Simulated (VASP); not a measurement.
# Li2Si (R-3m) in VASP: settings compared

The runs below take Li2Si through single point, with BLYP, PBEsol, LDA.

All numbers are computed with VASP 6.6.1; they aren't measurements. Logs are shortened: lines on timing, memory, paths and dates and some standing lists are left out, and cuts for length are marked.

### 1 The crystal as given

Symmetry: R-3m, No. 166, trigonal system. Conventional cell: a = 4.342 Å, b = 4.342 Å, c = 18.397 Å, α = 90.00°, β = 90.00°, γ = 120.00°. Li (site symmetry 3m) has 6 Si at 2.59 to 2.98 Å and 4 Li at 2.68 to 2.83 Å as nearest neighbours. Around Li (site symmetry 3m) lie 4 Si at 2.64 to 2.79 Å and 4 Li at 2.83 to 2.88 Å. Si (site symmetry 3m) has 1 Si at 2.26 Å and 3 Li at 2.59 Å as nearest neighbours.

The cell comes from a database or a generator and needn't be the stable form of this composition.

### 2 Single point, BLYP

File INCAR:

```
SYSTEM = Li2Si
  PREC = Accurate
  ENCUT = 520
  EDIFF = 1E-6
  ISMEAR = 0
  SIGMA = 0.2
  LREAL = .False.
  LASPH = .True.
  NELM = 60
  ALGO = Normal
  ISIF = 2
  LWAVE = .False.
  LCHARG = .False.
  GGA = B5
  ALDAX = 1.0
  AGGAX = 1.0
  AGGAC = 1.0
  ALDAC = 0.0
  NBANDS = 19
```

File KPOINTS:

```
regular mesh
0
Gamma
  5 5 5
  0 0 0
```

File POSCAR:

```
Li2Si
1.0
    2.1709690000      1.2534100000      6.1324290000
   -2.1709690000      1.2534100000      6.1324290000
    0.0000000000     -2.5068200000      6.1324290000
Li Si
4 2
Direct
    0.3590010000      0.3590010000      0.3590010000
    0.6409990000      0.6409990000      0.6409990000
    0.7949520000      0.7949520000      0.7949520000
    0.2050480000      0.2050480000      0.2050480000
    0.0614670000      0.0614670000      0.0614670000
    0.9385330000      0.9385330000      0.9385330000
```

Potentials or basis: VASP PAW PBE potentials, release 64 (Li_sv, Si).

Launch:

```sh
$ cat potpaw_PBE.64/Li_sv/POTCAR potpaw_PBE.64/Si/POTCAR > POTCAR
$ mpirun -np 1 vasp_std > vasp.out
```

OUTCAR:

```text
SYSTEM = Li2Si
   PREC = Accurate
   ENCUT = 520
   EDIFF = 1E-6
   ISMEAR = 0
   LREAL = .False.
   LASPH = .True.
   NELM = 60
   ISIF = 2
   GGA = B5

 ion  position               nearest neighbor table
   1  0.359  0.359  0.359-   5 2.59   5 2.59   5 2.59
   2  0.641  0.641  0.641-   6 2.59   6 2.59   6 2.59
   3  0.795  0.795  0.795-   6 2.64   5 2.79   5 2.79   5 2.79
   4  0.205  0.205  0.205-   5 2.64   6 2.79   6 2.79   6 2.79
   5  0.061  0.061  0.061-   6 2.26   1 2.59   1 2.59   1 2.59   4 2.64   3 2.79   3 2.79   3 2.79

   6  0.939  0.939  0.939-   5 2.26   2 2.59   2 2.59   2 2.59   3 2.64   4 2.79   4 2.79   4 2.79

  LATTYP: Found a trigonal (rhomboedric) cell.
 ALAT       =     6.6250153560
 COS(alpha) =     0.7852349117

  Lattice vectors:

 A1 = (   2.1709690000,   1.2534100000,   6.1324290000)
 A2 = (  -2.1709690000,   1.2534100000,   6.1324290000)
 A3 = (   0.0000000000,  -2.5068200000,   6.1324290000)

Analysis of symmetry for initial positions (statically):
=====================================================================
 Subroutine PRICEL returns:
 Original cell was already a primitive cell.

 Routine SETGRP: Setting up the symmetry group for a
 trigonal (rhombohedral) supercell.

 Subroutine GETGRP returns: Found 12 space group operations
 (whereof 12 operations were pure point group operations)
 out of a pool of 12 trial point group operations.

The static configuration has the point symmetry D_3d.

Analysis of symmetry for dynamics (positions and initial velocities):
=====================================================================
 Subroutine PRICEL returns:
 Original cell was already a primitive cell.

 Routine SETGRP: Setting up the symmetry group for a
 trigonal (rhombohedral) supercell.

 Subroutine GETGRP returns: Found 12 space group operations
 (whereof 12 operations were pure point group operations)
 out of a pool of 12 trial point group operations.

The dynamic configuration has the point symmetry D_3d.

 Subroutine INISYM returns: Found 12 space group operations
 (whereof 12 operations are pure point group operations),
 and found     1 'primitive' translations

----------------------------------------------------------------------------------------

                                     Primitive cell

  volume of cell :     100.1222

  direct lattice vectors                    reciprocal lattice vectors
     2.170969000  1.253410000  6.132429000     0.230311902  0.132970590  0.054355841
    -2.170969000  1.253410000  6.132429000    -0.230311902  0.132970590  0.054355841
     0.000000000 -2.506820000  6.132429000     0.000000000 -0.265941179  0.054355841

  length of vectors
     6.625015356  6.625015356  6.625015619     0.271439325  0.271439325  0.271439253

  position of ions in fractional coordinates (direct lattice)
     0.359001000  0.359001000  0.359001000
     0.640999000  0.640999000  0.640999000
     0.794952000  0.794952000  0.794952000
     0.205048000  0.205048000  0.205048000
     0.061467000  0.061467000  0.061467000
     0.938533000  0.938533000  0.938533000

  ion indices of the primitive-cell ions
   primitive index   ion index
                 1           1
                 2           2
                 3           3
                 4           4
                 5           5
                 6           6

----------------------------------------------------------------------------------------

 KPOINTS: regular mesh

Automatic generation of k-mesh.
 Grid dimensions read from file:
 generate k-points for:    5    5    5

 Generating k-lattice:

  Cartesian coordinates                     Fractional coordinates (reciprocal lattice)
     0.046062380  0.026594118  0.010871168     0.200000000  0.000000000  0.000000000
    -0.046062380  0.026594118  0.010871168     0.000000000  0.200000000  0.000000000
     0.000000000 -0.053188236  0.010871168     0.000000000  0.000000000  0.200000000

  Length of vectors
     0.054287865  0.054287865  0.054287851

  Shift w.r.t. Gamma in fractional coordinates (k-lattice)
     0.000000000  0.000000000  0.000000000

 Subroutine IBZKPT returns following result:
 ===========================================

 Found     19 irreducible k-points:

 Following reciprocal coordinates:
            Coordinates               Weight
  0.000000  0.000000  0.000000      1.000000
  0.200000  0.000000  0.000000      6.000000
  0.400000  0.000000  0.000000      6.000000
  0.200000  0.200000  0.000000      6.000000
  0.400000  0.200000  0.000000     12.000000
 -0.400000  0.200000 -0.000000     12.000000
[... 11 lines left out ...]
  0.400000  0.400000  0.400000      2.000000
 -0.400000  0.400000  0.400000      6.000000
   k-points           NKPTS =     19   k-points in BZ     NKDIM =     19   number of bands    NBANDS=     19
   number of dos      NEDOS =    301   number of ions     NIONS =      6
   total plane-waves  NPLWV = 125000
   dimension x,y,z NGX =    50 NGY =   50 NGZ =   50
   dimension x,y,z NGXF=   100 NGYF=  100 NGZF=  100
   ions per type =               4   2
   NGX,Y,Z   is equivalent  to a cutoff of  12.55, 12.55, 12.55 a.u.
   NGXF,Y,Z  is equivalent  to a cutoff of  25.09, 25.09, 25.09 a.u.
 SYSTEM =  Li2Si
   PREC   = accura    normal or accurate (medium, high low for compatibility)
   ISTART =      0    job   : 0-new  1-cont  2-samecut
   ICHARG =      2    charge: 1-file 2-atom 10-const
   ISPIN  =      1    spin polarized calculation?
   LNONCOLLINEAR =      F non collinear calculations
   LSORBIT =      F    spin-orbit coupling
   LASPH  =      T    aspherical Exc in radial PAW
   ENCUT  =  520.0 eV  38.22 Ry    6.18 a.u.  12.32 12.32 12.32*2*pi/ulx,y,z
   NELM   =     60;   NELMIN=  2; NELMDL= -5     # of ELM steps
   EDIFF  = 0.1E-05   stopping-criterion for ELM
   LREAL  =      F    real-space projection
   EDIFFG = 0.1E-04   stopping-criterion for IOM
   NSW    =      0    number of steps for IOM
   IBRION =     -1    ionic relax: 0-MD 1-quasi-New 2-CG
   NFREE  =      0    steps in history (QN), initial steepest desc. (CG)
   ISIF   =      2    stress and relaxation
   ISYM   =      2    0-nonsym 1-usesym 2-fastsym
   POTIM  = 0.5000    time-step for ionic-motion
   TEBEG  =    0.0;   TEEND  =   0.0 temperature during run
   PSTRESS=    0.0 pullay stress
   NELECT =      20.0000    total number of electrons
   NUPDOWN=      -1.0000    fix difference up-down
   EMIN   =  10.00;   EMAX   =-10.00  energy-range for DOS
   EFERMI =   0.00;   METHOD = LEGACY
   ISMEAR =     0;   SIGMA  =   0.20  broadening in eV -4-tet -1-fermi 0-gaus
   EFERMI_NEDOS =   21; number of points for ismear=-14 and -15
   IALGO  =     38    algorithm
   IMIX   =      4    mixing-type and parameters
     AMIX     =   0.40;   BMIX     =  1.00
     AMIX_MAG =   1.60;   BMIX_MAG =  1.00
  volume/ion in A,a.u.               =      16.69       112.61
  Fermi-wavevector in a.u.,A,eV,Ry     =   0.956991  1.808451 12.460655  0.915832
  Thomas-Fermi vector in A             =   2.085969
   LORBIT       =      0    0 simple, 1 ext, 2 COOP (PROOUT), +10 PAW based schemes
   GGA     = B5    functional components
   LHFCALC =     F    Hartree Fock is set to
   AEXX    =    0.0000 exact exchange contribution
   IVDW    =     0    specifies the selected vdW correction
   LEPSILON=     F    determine dielectric tensor
   LRPA    =     F    only Hartree local field effects (RPA)
 non-spin polarized calculation
 Gauss-broadening in eV      SIGMA  =   0.20
  energy-cutoff  :      520.00
  volume of cell :      100.12
 maximum number of plane-waves:      2709
 NGX is ok and might be reduce to    50
   NGX = 25   NGY = 25   NGZ = 25

 number of electron      20.0000005 magnetization

 Free energy of the ion-electron system (eV)
  ---------------------------------------------------
  ext. energy  EPLUGINS =         0.00000000
  ---------------------------------------------------
  free energy    TOTEN  =       -17.47281243 eV

  energy without entropy =      -17.44407654  energy(sigma->0) =      -17.45844448

 E-fermi :   3.6717     XC(G=0):  -7.8640

 val. band max:        3.5954982097   @ k =   0.2000   0.2000   0.0000
 cond. band min:       3.7748038818   @ k =   0.4000   0.4000   0.2000
 fundamental gap:      0.1793056721
 Fermi energy:         3.6717129679

 k-point     1 :       0.0000    0.0000    0.0000
  band No.  band energies     occupation
      1     -43.4200      2.00000
      2     -43.4025      2.00000
      3     -43.1988      2.00000
      4     -43.1623      2.00000
      5      -5.7407      2.00000
      6      -2.3923      2.00000
[... 11 lines left out ...]
     18       9.1744      0.00000
     19      10.2200      0.00000

 k-point     2 :       0.2000    0.0000    0.0000
  band No.  band energies     occupation
      1     -43.4184      2.00000
      2     -43.4039      2.00000
      3     -43.1957      2.00000
      4     -43.1653      2.00000
      5      -5.5827      2.00000
      6      -2.2260      2.00000
[... 11 lines left out ...]
     18      10.0371      0.00000
     19      10.2008      0.00000

 k-point     3 :       0.4000    0.0000    0.0000
  band No.  band energies     occupation
      1     -43.4149      2.00000
      2     -43.4073      2.00000
      3     -43.1885      2.00000
      4     -43.1724      2.00000
      5      -5.2793      2.00000
      6      -1.8955      2.00000
[... 11 lines left out ...]
     18      10.7238      0.00000
     19      11.4253      0.00000

 k-point     4 :       0.2000    0.2000    0.0000
  band No.  band energies     occupation
      1     -43.4184      2.00000
      2     -43.4039      2.00000
      3     -43.1957      2.00000
      4     -43.1653      2.00000
      5      -5.5719      2.00000
      6      -2.3117      2.00000
[... 297 lines left out ...]
     18      10.5400      0.00000
     19      11.3925      0.00000

 k-point    18 :       0.4000    0.4000    0.4000
  band No.  band energies     occupation
      1     -43.4198      2.00000
      2     -43.4027      2.00000
      3     -43.1988      2.00000
      4     -43.1623      2.00000
      5      -5.6469      2.00000
      6      -2.9671      2.00000
[... 11 lines left out ...]
     18       8.2731      0.00000
     19      10.9455      0.00000

 k-point    19 :      -0.4000    0.4000    0.4000
  band No.  band energies     occupation
      1     -43.4183      2.00000
      2     -43.4041      2.00000
      3     -43.1957      2.00000
      4     -43.1653      2.00000
      5      -5.4963      2.00000
      6      -2.7638      2.00000
[... 11 lines left out ...]
     18       8.6435      0.00000
     19      10.1921      0.00000

------------------------ aborting loop because EDIFF is reached ----------------------------------------

  FORCE on cell =-STRESS in cart. coord.  units (eV):
  Direction    XX          YY          ZZ          XY          YZ          ZX
  --------------------------------------------------------------------------------------
  -------------------------------------------------------------------------------------
  Total        0.9311885      0.9311892      0.7543333      0.0000000     -0.0000000     -0.0000000
  in kB       14.9010763     14.9010874     12.0710010      0.0000000     -0.0000000     -0.0000000
  external PRESSURE =      13.9577216 kB  Pullay stress =       0.0000000 kB

 VOLUME and BASIS-vectors are now :
 -----------------------------------------------------------------------------
  energy-cutoff  :      520.00
  volume of cell :      100.12
      direct lattice vectors                 reciprocal lattice vectors
     2.170969000  1.253410000  6.132429000     0.230311902  0.132970590  0.054355841
    -2.170969000  1.253410000  6.132429000    -0.230311902  0.132970590  0.054355841
     0.000000000 -2.506820000  6.132429000     0.000000000 -0.265941179  0.054355841

 POSITION                                       TOTAL-FORCE (eV/Angst)
 -----------------------------------------------------------------------------------
      0.00000      0.00000      6.60464         0.000000     -0.000000     -0.052986
      0.00000      0.00000     11.79264         0.000000      0.000000      0.052986
      0.00000      0.00000     14.62496         0.000000     -0.000000     -0.020035
      0.00000      0.00000      3.77233         0.000000     -0.000000      0.020035
      0.00000      0.00000      1.13083         0.000000     -0.000000      0.317496
      0.00000      0.00000     17.26646         0.000000     -0.000000     -0.317496
 -----------------------------------------------------------------------------------
    total drift:                                0.000000     -0.000000      0.000000

  FREE ENERGIE OF THE ION-ELECTRON SYSTEM (eV)
  ---------------------------------------------------
  free  energy   TOTEN  =       -17.4728124257 eV

  energy  without entropy=      -17.4440765352  energy(sigma->0) =      -17.45844448
```

Run time: 75 s. Hardware: 1 thread of AMD EPYC 9R14 (Zen 4), shared host; peak memory 0.28 GiB.

What came out:

```
Free energy            : -17.4728 eV
Largest force          : 0.317 eV/Å
Band gap on the k mesh : none (metal or under the smearing width)
```

Forces on the atoms (eV/Å):
```
Li   0.000  0.000 -0.053
Li   0.000  0.000  0.053
Li   0.000  0.000 -0.020
Li   0.000  0.000  0.020
Si   0.000  0.000  0.317
Si   0.000  0.000 -0.317
```

Caveat: the cutoff is under 1.25 times the usual one of these potentials, so pressure, stress and relaxed cells hold a basis-set (Pulay) error; the PAW data sets were made with another functional, which shifts forces and pressure a little.

(Part 1 of 2 ends here.)
